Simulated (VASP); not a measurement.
# Band-edge properties of Rb2O (R-3m), part 2 of 10

Aim: the gap of Rb2O, the masses at its band edges and their response to strain. The start is a computed cell from the Materials Project.

VASP 6.6.1, plane waves and PAW; the level of theory is named at each step.

So far: The structure; Relaxation of the atoms.

## (3) Bands on a dense mesh

Level of this step: LDA; plane waves and PAW (Rb_sv, O) (VASP).

A dense even mesh and a path are solved together, since either alone can miss a band edge.

The input, INCAR:

```
SYSTEM = Rb2O
PREC = Accurate
ENCUT = 520
EDIFF = 1E-06
NELM = 100
ISMEAR = 0
SIGMA = 0.02
LREAL = .FALSE.
ALGO = Normal
GGA = CA
NBANDS = 25
LORBIT = 11
LWAVE = .FALSE.
LCHARG = .FALSE.
KPAR = 4
ISIF = 2
```

The input, POSCAR:

```
Rb2O
1.0
    2.1624879810      1.2485130180      5.9389880000
   -2.1624879810      1.2485130180      5.9389880000
    0.0000000000     -2.4970260360      5.9389880000
Rb O
2 1
Direct
    0.2671446482      0.2671446482      0.2671446482
    0.7328553518      0.7328553518      0.7328553518
    0.0000000000      0.0000000000      0.0000000000
```

The input, KPOINTS:

```
Automatic mesh
0
Gamma
12 12 12
0 0 0
```

The input, KPOINTS_OPT:

```
Line mode
24
Line-mode
Reciprocal
  0.00000000   0.00000000   0.00000000 GAMMA
  0.50000000   0.00000000   0.00000000 L

  0.50000000   0.00000000   0.00000000 L
  0.50000000   0.19612919  -0.19612919 B1

  0.80387081   0.50000000   0.19612919 B
  0.50000000   0.50000000   0.50000000 Z

  0.50000000   0.50000000   0.50000000 Z
  0.00000000   0.00000000   0.00000000 GAMMA

  0.00000000   0.00000000   0.00000000 GAMMA
  0.34806460   0.00000000  -0.34806460 X

  0.65193540   0.34806460   0.00000000 Q
  0.50000000   0.50000000   0.00000000 F

  0.50000000   0.50000000   0.00000000 F
  0.65193540   0.65193540   0.19612919 P1

  0.65193540   0.65193540   0.19612919 P1
  0.50000000   0.50000000   0.50000000 Z

  0.50000000   0.00000000   0.00000000 L
  0.80387081   0.34806460   0.34806460 P
```

PAW data sets: Rb_sv and O (LDA family, release 64).

The run is started by

```
$ mpirun -np 4 vasp_std
```

The program printed:

```text
[... set-up lines as in an earlier step ...]
 entering main loop
       N       E                     dE             d eps       ncg     rms          rms(c)
DAV:   1     0.115729763493E+03    0.11573E+03   -0.10319E+04  9450   0.827E+02
DAV:   2    -0.915494015336E+01   -0.12488E+03   -0.11885E+03 13014   0.186E+02
DAV:   3    -0.164541689927E+02   -0.72992E+01   -0.72628E+01 13355   0.406E+01
DAV:   4    -0.165731106183E+02   -0.11894E+00   -0.11886E+00 13183   0.418E+00
DAV:   5    -0.165748413032E+02   -0.17307E-02   -0.17305E-02 13266   0.464E-01    0.112E+01
DAV:   6    -0.115820229104E+02    0.49928E+01   -0.25047E+01 10074   0.191E+01    0.871E+00
DAV:   7    -0.111334887204E+02    0.44853E+00   -0.18985E+00 12022   0.537E+00    0.347E+00
DAV:   8    -0.108361392531E+02    0.29735E+00   -0.10551E+00 11025   0.392E+00    0.113E+00
DAV:   9    -0.108281653776E+02    0.79739E-02   -0.19332E-01 11760   0.131E+00    0.512E-01
DAV:  10    -0.108456359672E+02   -0.17471E-01   -0.20882E-01 12006   0.116E+00    0.839E-01
DAV:  11    -0.108312529697E+02    0.14383E-01   -0.22433E-01 11547   0.107E+00    0.359E-01
DAV:  12    -0.108274586172E+02    0.37944E-02   -0.22253E-02 11328   0.427E-01    0.712E-02
DAV:  13    -0.108274954752E+02   -0.36858E-04   -0.68218E-04 10806   0.117E-01    0.240E-02
DAV:  14    -0.108275476910E+02   -0.52216E-04   -0.14933E-04 12066   0.458E-02    0.548E-02
DAV:  15    -0.108274830831E+02    0.64608E-04   -0.29838E-04 11686   0.463E-02    0.658E-03
DAV:  16    -0.108274842507E+02   -0.11675E-05   -0.86253E-06 10639   0.122E-02    0.558E-03
DAV:  17    -0.108274837061E+02    0.54458E-06   -0.12552E-06  6373   0.293E-03
   1 F= -.10827484E+02 E0= -.10827484E+02  d E =-.243839E-13
 Start KPOINTS_OPT (optional k-point list driver)
k-point batch [1-189\216]
       N       E                     dE             ncg
DAV:   1    -0.267061492977E+05   -0.12329E+06     9450
DAV:   2    -0.475927722853E+05   -0.20887E+05    12576
DAV:   3    -0.490848656705E+05   -0.14921E+04    13875
DAV:   4    -0.491190792585E+05   -0.34214E+02    12865
DAV:   5    -0.491196695104E+05   -0.59025E+00    13225
DAV:   6    -0.491196770978E+05   -0.75874E-02    13229
DAV:   7    -0.491196771532E+05   -0.55370E-04    11334
DAV:   8    -0.491196771539E+05   -0.73558E-06     8136
k-point batch [190-216\216]
       N       E                     dE             ncg
DAV:   1     0.837023380563E+05   -0.21735E+05     1350
DAV:   2     0.807190210322E+05   -0.29833E+04     1813
DAV:   3     0.805010606329E+05   -0.21796E+03     1966
DAV:   4     0.804960899352E+05   -0.49707E+01     1897
DAV:   5     0.804960109294E+05   -0.79006E-01     1882
DAV:   6     0.804960101282E+05   -0.80126E-03     1954
DAV:   7     0.804960101236E+05   -0.45294E-05     1629
DAV:   8     0.804960101235E+05   -0.15860E-06     1177
```

Wall time 2.4 min (4 MPI ranks of Intel Xeon 6975P-C (Granite Rapids), shared host); peak memory 2.8 GiB.

Parts of OUTCAR (step 3):

```text
The static configuration has the point symmetry D_3d.

 Found    189 irreducible k-points:

   k-points           NKPTS =    189   k-points in BZ     NKDIM =    189   number of bands    NBANDS=     25

   NELECT =      24.0000    total number of electrons

 E-fermi :   0.1136

 k-point     1 :       0.0000    0.0000    0.0000
  band No.  band energies     occupation
    ...
      8     -10.0539      2.00000
      9     -10.0539      2.00000
     10      -0.8108      2.00000
     11      -0.4628      2.00000
     12      -0.4628      2.00000
     13       0.3796      0.00000
     14       4.5576      0.00000
     15       5.5952      0.00000
     16       5.5952      0.00000
     17       6.8210      0.00000
    ...

 k-point     2 :       0.0833   -0.0000    0.0000
  band No.  band energies     occupation
    ...
      8     -10.0518      2.00000
      9     -10.0413      2.00000
     10      -0.7676      2.00000
     11      -0.5435      2.00000
     12      -0.4381      2.00000
     13       0.5926      0.00000
     14       4.5227      0.00000
     15       5.5244      0.00000
     16       5.6248      0.00000
     17       6.7670      0.00000
    ...

  Total       -1.1781951     -1.1781951     -0.4441401      0.0000000      0.0000000      0.0000000
  in kB      -19.6208282    -19.6208282     -7.3963942      0.0000000      0.0000000      0.0000000
  external PRESSURE =     -15.5460168 kB  Pullay stress =       0.0000000 kB

 POSITION                                       TOTAL-FORCE (eV/Angst)
 -----------------------------------------------------------------------------------
      0.00000      0.00000      4.75971         0.000000      0.000000     -0.000063
      0.00000      0.00000     13.05726         0.000000     -0.000000      0.000063
      0.00000      0.00000      0.00000        -0.000000     -0.000000     -0.000000
 -----------------------------------------------------------------------------------
    total drift:                               -0.000000     -0.000000      0.000000

  FREE ENERGIE OF THE ION-ELECTRON SYSTEM (eV)
  ---------------------------------------------------
  free  energy   TOTEN  =       -10.8274837061 eV

  energy  without entropy=      -10.8274837061  energy(sigma->0) =      -10.82748371

[... 6 parts as in an earlier step ...]

[... 7 further parts left out ...]
```

This step gave:

```
SCF cycles                        : 17
bands                             : 25
irreducible k-points              : 189
Fermi energy                      : 0.1136 eV
pressure                          : -1.555 GPa
least gap on mesh and path        : 0.3566 eV
least direct gap on mesh and path : 0.8415 eV
```

The electronic bands at the labelled points (eV, zero at the valence-band top; v1 is the highest filled band, c1 the lowest empty one):

| point | v3 | v2 | v1 | c1 | c2 | c3 | c4 |
| --- | --- | --- | --- | --- | --- | --- | --- |
| Γ | -0.83 | -0.48 | -0.48 | 0.36 | 4.53 | 5.57 | 5.57 |
| 0.48 of the way | -0.69 | -0.47 | -0.32 | 1.42 | 4.42 | 4.89 | 5.85 |
| L | -0.55 | -0.13 | -0.04 | 2.69 | 3.34 | 4.50 | 5.80 |
| 0.48 of the way | -0.38 | -0.17 | -0.11 | 2.75 | 3.38 | 4.77 | 4.99 |
| B1 | -0.30 | -0.23 | -0.12 | 2.97 | 3.57 | 3.79 | 5.33 |
| jump to B | -0.30 | -0.23 | -0.12 | 2.97 | 3.57 | 3.79 | 5.33 |
| 0.52 of the way | -0.69 | -0.44 | -0.25 | 2.05 | 4.16 | 4.51 | 4.96 |
| Z | -1.00 | -0.46 | -0.46 | 1.87 | 3.31 | 5.17 | 6.22 |
| 0.48 of the way | -0.95 | -0.47 | -0.47 | 1.00 | 4.20 | 5.61 | 5.87 |
| Γ | -0.83 | -0.48 | -0.48 | 0.36 | 4.53 | 5.57 | 5.57 |
| 0.48 of the way | -0.60 | -0.52 | -0.20 | 1.70 | 4.45 | 4.77 | 5.22 |
| X | -0.28 | -0.22 | -0.14 | 2.95 | 3.55 | 3.85 | 5.39 |
| jump to Q | -0.28 | -0.22 | -0.14 | 2.95 | 3.55 | 3.85 | 5.39 |
| 0.48 of the way | -0.56 | -0.18 | -0.04 | 2.78 | 3.52 | 3.80 | 5.70 |
| F | -0.72 | -0.15 | 0.00 | 2.60 | 3.42 | 3.90 | 5.86 |
| 0.52 of the way | -0.70 | -0.15 | -0.01 | 2.59 | 3.42 | 3.94 | 5.81 |
| P1 | -0.67 | -0.15 | -0.02 | 2.57 | 3.45 | 4.04 | 5.71 |
| 0.52 of the way | -0.77 | -0.40 | -0.33 | 1.98 | 4.12 | 4.43 | 5.23 |
| Z | -1.00 | -0.46 | -0.46 | 1.87 | 3.31 | 5.17 | 6.22 |
| jump to L | -0.55 | -0.13 | -0.04 | 2.69 | 3.34 | 4.50 | 5.80 |
| 0.48 of the way | -0.58 | -0.14 | -0.04 | 2.64 | 3.38 | 4.35 | 5.69 |
| P | -0.67 | -0.15 | -0.02 | 2.57 | 3.45 | 4.04 | 5.71 |

Of the projections kept (Rb, O), the largest for each band there; the rest of the weight can lie on other orbitals:

| point | v3 | v2 | v1 | c1 | c2 | c3 | c4 |
| --- | --- | --- | --- | --- | --- | --- | --- |
| Γ | O 0.92 | O 0.91 | O 0.91 | Rb 0.84 | O 0.59 | Rb 1.00 | Rb 1.00 |
| L | O 0.91 | O 0.91 | O 0.90 | Rb 0.80 | Rb 0.97 | Rb 0.99 | Rb 0.58 |
| B1 | O 0.91 | O 0.89 | O 0.92 | Rb 0.94 | Rb 0.91 | Rb 0.70 | Rb 0.93 |
| B | O 0.91 | O 0.89 | O 0.92 | Rb 0.94 | Rb 0.91 | Rb 0.70 | Rb 0.93 |
| Z | O 0.88 | O 0.92 | O 0.92 | O 0.62 | Rb 0.76 | Rb 0.72 | Rb 1.00 |
| Γ | O 0.92 | O 0.91 | O 0.91 | Rb 0.84 | O 0.59 | Rb 1.00 | Rb 1.00 |

The electronic bands as a text plot (rows in eV, shown from -1.0 to 6.4 only; labels by their first letter):

```
    6.2 |   + ++    +++++++   ++++ +         ++      +++   ++   +
    5.9 |   ++++++           +    +            ++++++        +
    5.6 |+++      +     +         ++++++        ++   ++   +   +++
    5.3 |  +       +  ++ ++ +  +++      +++   ++       +
    5.0 |   +       ++        +          + +++          ++  +
    4.7 |+   +    +++      + +       +    +++           ++ +
    4.4 | ++++++++   +    + +      ++ ++++++ +         +  +  +++
    4.1 |      +      +  + ++     +         + +     +++ +++     +
    3.7 |              ++++  +   +           +++++++   +   +
    3.4 |       +++++++       +++              + ++++++     +++++
    3.1 |
    2.8 |        ++++++++                     ++++           +
    2.5 |       +        +                   +    +++++       +++
    2.2 |      +          ++               ++          ++
    1.9 |     +             +++++         +              ++++
    1.6 |    +                   +
    1.3 |   +                            +
    1.0 |  +                      +     +
    0.7 | +                        +  ++
    0.4 |+                          ++
    0.1 |       ****                             ******      ****
   -0.2 |   ******************          *******************  ****
   -0.5 |***********    ********************    ***  ***  *******
   -0.9 |***                ************           **   *****
         Γ       L    B|B       Z    Γ        X|Q  F P      Z|L P
```

At this level the gap is 0.36 eV. At -1.6 GPa the cell is away from the equilibrium volume of this level: left free, it would shrink.

## (4) Effective masses

Masses follow from the curvature at each edge; two step lengths test the parabola and the numerical noise.

The input, INCAR:

```
SYSTEM = Rb2O
PREC = Accurate
ENCUT = 520
EDIFF = 1E-08
NELM = 100
ISMEAR = 0
SIGMA = 0.02
LREAL = .FALSE.
ALGO = Normal
GGA = CA
NBANDS = 18
LORBIT = 11
LWAVE = .FALSE.
LCHARG = .FALSE.
KPAR = 4
```

POSCAR is that of step 3.

The input, KPOINTS:

```
Automatic mesh
0
Gamma
8 8 8
0 0 0
```

The input, KPOINTS_OPT:

```
points round the band edges
26
Reciprocal
  0.5000000000   0.5000000000   0.0000000000 1
  0.0000000000   0.0000000000   0.0000000000 1
  0.4972466348   0.5027533652   0.0000000000 1
  0.5027533652   0.4972466348  -0.0000000000 1
  0.4984103439   0.4984103439   0.0031793123 1
  0.5015896561   0.5015896561  -0.0031793123 1
  0.4924382456   0.4924382456  -0.0075617544 1
  0.5075617544   0.5075617544   0.0075617544 1
  0.4896748805   0.5103251195   0.0000000000 1
  0.5103251195   0.4896748805  -0.0000000000 1
  0.4940387895   0.4940387895   0.0119224211 1
  0.5059612105   0.5059612105  -0.0119224211 1
  0.4716434211   0.4716434211  -0.0283565789 1
  0.5283565789   0.5283565789   0.0283565789 1
 -0.0027533652   0.0027533652   0.0000000000 1
  0.0027533652  -0.0027533652  -0.0000000000 1
 -0.0015896561  -0.0015896561   0.0031793123 1
  0.0015896561   0.0015896561  -0.0031793123 1
 -0.0075617544  -0.0075617544  -0.0075617544 1
  0.0075617544   0.0075617544   0.0075617544 1
 -0.0103251195   0.0103251195   0.0000000000 1
  0.0103251195  -0.0103251195  -0.0000000000 1
 -0.0059612105  -0.0059612105   0.0119224211 1
  0.0059612105   0.0059612105  -0.0119224211 1
 -0.0283565789  -0.0283565789  -0.0283565789 1
  0.0283565789   0.0283565789   0.0283565789 1
```

The run is started by

```
$ mpirun -np 4 vasp_std
```

The program printed:

```text
[... set-up lines as in an earlier step ...]
 entering main loop
       N       E                     dE             d eps       ncg     rms          rms(c)
DAV:   1     0.133923637958E+03    0.13392E+03   -0.10799E+04  2340   0.115E+03
DAV:   2    -0.729360721975E+01   -0.14122E+03   -0.13713E+03  3264   0.233E+02
DAV:   3    -0.164183578801E+02   -0.91248E+01   -0.91066E+01  3256   0.589E+01
DAV:   4    -0.165724566430E+02   -0.15410E+00   -0.15401E+00  3428   0.662E+00
DAV:   5    -0.165748303891E+02   -0.23737E-02   -0.23737E-02  3104   0.727E-01    0.112E+01
DAV:   6    -0.115435201813E+02    0.50313E+01   -0.34556E+01  2454   0.265E+01    0.851E+00
DAV:   7    -0.111185532096E+02    0.42497E+00   -0.30000E+00  2582   0.885E+00    0.348E+00
DAV:   8    -0.108368232144E+02    0.28173E+00   -0.11473E+00  2772   0.500E+00    0.107E+00
DAV:   9    -0.108280524812E+02    0.87707E-02   -0.25064E-01  2676   0.173E+00    0.468E-01
DAV:  10    -0.108310867970E+02   -0.30343E-02   -0.10821E-01  2584   0.110E+00    0.379E-01
DAV:  11    -0.108303587207E+02    0.72808E-03   -0.10111E-01  2504   0.901E-01    0.318E-01
DAV:  12    -0.108274274106E+02    0.29313E-02   -0.18077E-02  2528   0.465E-01    0.426E-02
DAV:  13    -0.108274702529E+02   -0.42842E-04   -0.10260E-03  2902   0.133E-01    0.239E-02
DAV:  14    -0.108275334020E+02   -0.63149E-04   -0.79393E-04  2554   0.927E-02    0.470E-02
DAV:  15    -0.108274693095E+02    0.64093E-04   -0.48327E-04  2544   0.688E-02    0.246E-03
DAV:  16    -0.108274704342E+02   -0.11247E-05   -0.11552E-05  2812   0.160E-02    0.349E-03
DAV:  17    -0.108274703605E+02    0.73637E-07   -0.67791E-07  3020   0.374E-03    0.192E-03
DAV:  18    -0.108274703468E+02    0.13707E-07   -0.10798E-07  2606   0.214E-03    0.378E-04
DAV:  19    -0.108274703466E+02    0.19691E-09   -0.85012E-09  1692   0.662E-04
   1 F= -.10827470E+02 E0= -.10827470E+02  d E =-.726062E-11
 Start KPOINTS_OPT (optional k-point list driver)
k-point batch [1-26\26]
       N       E                     dE             ncg
DAV:   1    -0.119055625520E+04   -0.13524E+05      936
DAV:   2    -0.432174296468E+04   -0.31312E+04     1130
DAV:   3    -0.459481967519E+04   -0.27308E+03     1440
DAV:   4    -0.460171776203E+04   -0.68981E+01     1284
DAV:   5    -0.460185339474E+04   -0.13563E+00     1286
DAV:   6    -0.460185581195E+04   -0.24172E-02     1280
DAV:   7    -0.460185584632E+04   -0.34370E-04     1302
DAV:   8    -0.460185584680E+04   -0.47586E-06     1258
DAV:   9    -0.460185584681E+04   -0.90267E-08      952
```

The job ended after 35 s (4 MPI ranks; peak memory 1.4 GiB; 2.2 min of CPU time).

OUTCAR, selected parts (step 4):

```text
The static configuration has the point symmetry D_3d.

 Found     65 irreducible k-points:

   NELECT =      24.0000    total number of electrons

 E-fermi :   0.1033

 k-point     2 :       0.1250   -0.0000    0.0000
  band No.  band energies     occupation
    ...
      8     -10.0498      2.00000
      9     -10.0334      2.00000
     10      -0.7185      2.00000
     11      -0.5907      2.00000
     12      -0.4083      2.00000
     13       0.8002      0.00000
     14       4.4914      0.00000
     15       5.4265      0.00000
     16       5.6639      0.00000
     17       6.6242      0.00000
    ...

 k-point     3 :       0.2500   -0.0000    0.0000
  band No.  band energies     occupation
    ...
      8     -10.0472      2.00000
      9     -10.0450      2.00000
     10      -0.6588      2.00000
     11      -0.4256      2.00000
     12      -0.2819      2.00000
     13       1.5014      0.00000
     14       4.4438      0.00000
     15       4.8497      0.00000
     16       5.8988      0.00000
     17       6.0858      0.00000
    ...

  Total       -1.1884173     -1.1884173     -0.4578231      0.0000000     -0.0000000      0.0000000
  in kB      -19.7910601    -19.7910601     -7.6242619      0.0000000     -0.0000000      0.0000000
  external PRESSURE =     -15.7354607 kB  Pullay stress =       0.0000000 kB

 POSITION                                       TOTAL-FORCE (eV/Angst)
 -----------------------------------------------------------------------------------
      0.00000      0.00000      4.75971         0.000000      0.000000     -0.000649
      0.00000      0.00000     13.05726         0.000000     -0.000000      0.000649
      0.00000      0.00000      0.00000        -0.000000     -0.000000      0.000000
 -----------------------------------------------------------------------------------
    total drift:                                0.000000     -0.000000      0.000000

  FREE ENERGIE OF THE ION-ELECTRON SYSTEM (eV)
  ---------------------------------------------------
  free  energy   TOTEN  =       -10.8274703466 eV

  energy  without entropy=      -10.8274703466  energy(sigma->0) =      -10.82747035

[... 10 parts as in an earlier step ...]

[... 4 further parts left out ...]
```

This step gave:

```yaml
scf_cycles: 19
bands: 18
irreducible_k_points: 65
fermi_energy: 0.1033 eV
pressure: -1.574 GPa
```

Central differences; holes have negative curvature. Effective masses along the Cartesian axes:

| edge | band from the gap | direction | step (Å⁻¹) | mass (electron masses) |
| --- | --- | --- | --- | --- |
| VBM | -1 | x | 0.008 | -5.181 |
| VBM | -1 | y | 0.008 | -1.744 |
| VBM | -1 | z | 0.008 | -9.198 |
| VBM | -1 | x | 0.03 | -5.189 |
| VBM | -1 | y | 0.03 | -1.746 |
| VBM | -1 | z | 0.03 | -9.251 |
| CBM | 1 | x | 0.008 | 0.3104 |
| CBM | 1 | y | 0.008 | 0.3104 |
| CBM | 1 | z | 0.008 | 0.378 |
| CBM | 1 | x | 0.03 | 0.313 |
| CBM | 1 | y | 0.03 | 0.313 |
| CBM | 1 | z | 0.03 | 0.3793 |

The run ends at a pressure of -1.57 GPa, with forces up to 6.5e-4 eV/Å.

[end of part 2 of 10]

[Lines on the potential files, build, host, timing and source positions are cut from VASP's logs without a mark.]

[Logs are printed without paths, hosts, clocks, repeated set-up lines and the standing remarks that a program may print on its own settings, such as how far it seeks lower states.]

[Hosts, paths, dates, database ids (printed as entryN), source tags and the programs' standing remarks are cut or masked in the printed files.]

[In band tables of VASP the shares of atoms and orbitals are scaled to a sum of 1 inside the atoms' spheres.]

[Gaps and slopes under strain along one axis are those of the sampled path and mesh points; where strain splits equal valleys, another of them can be the edge.]
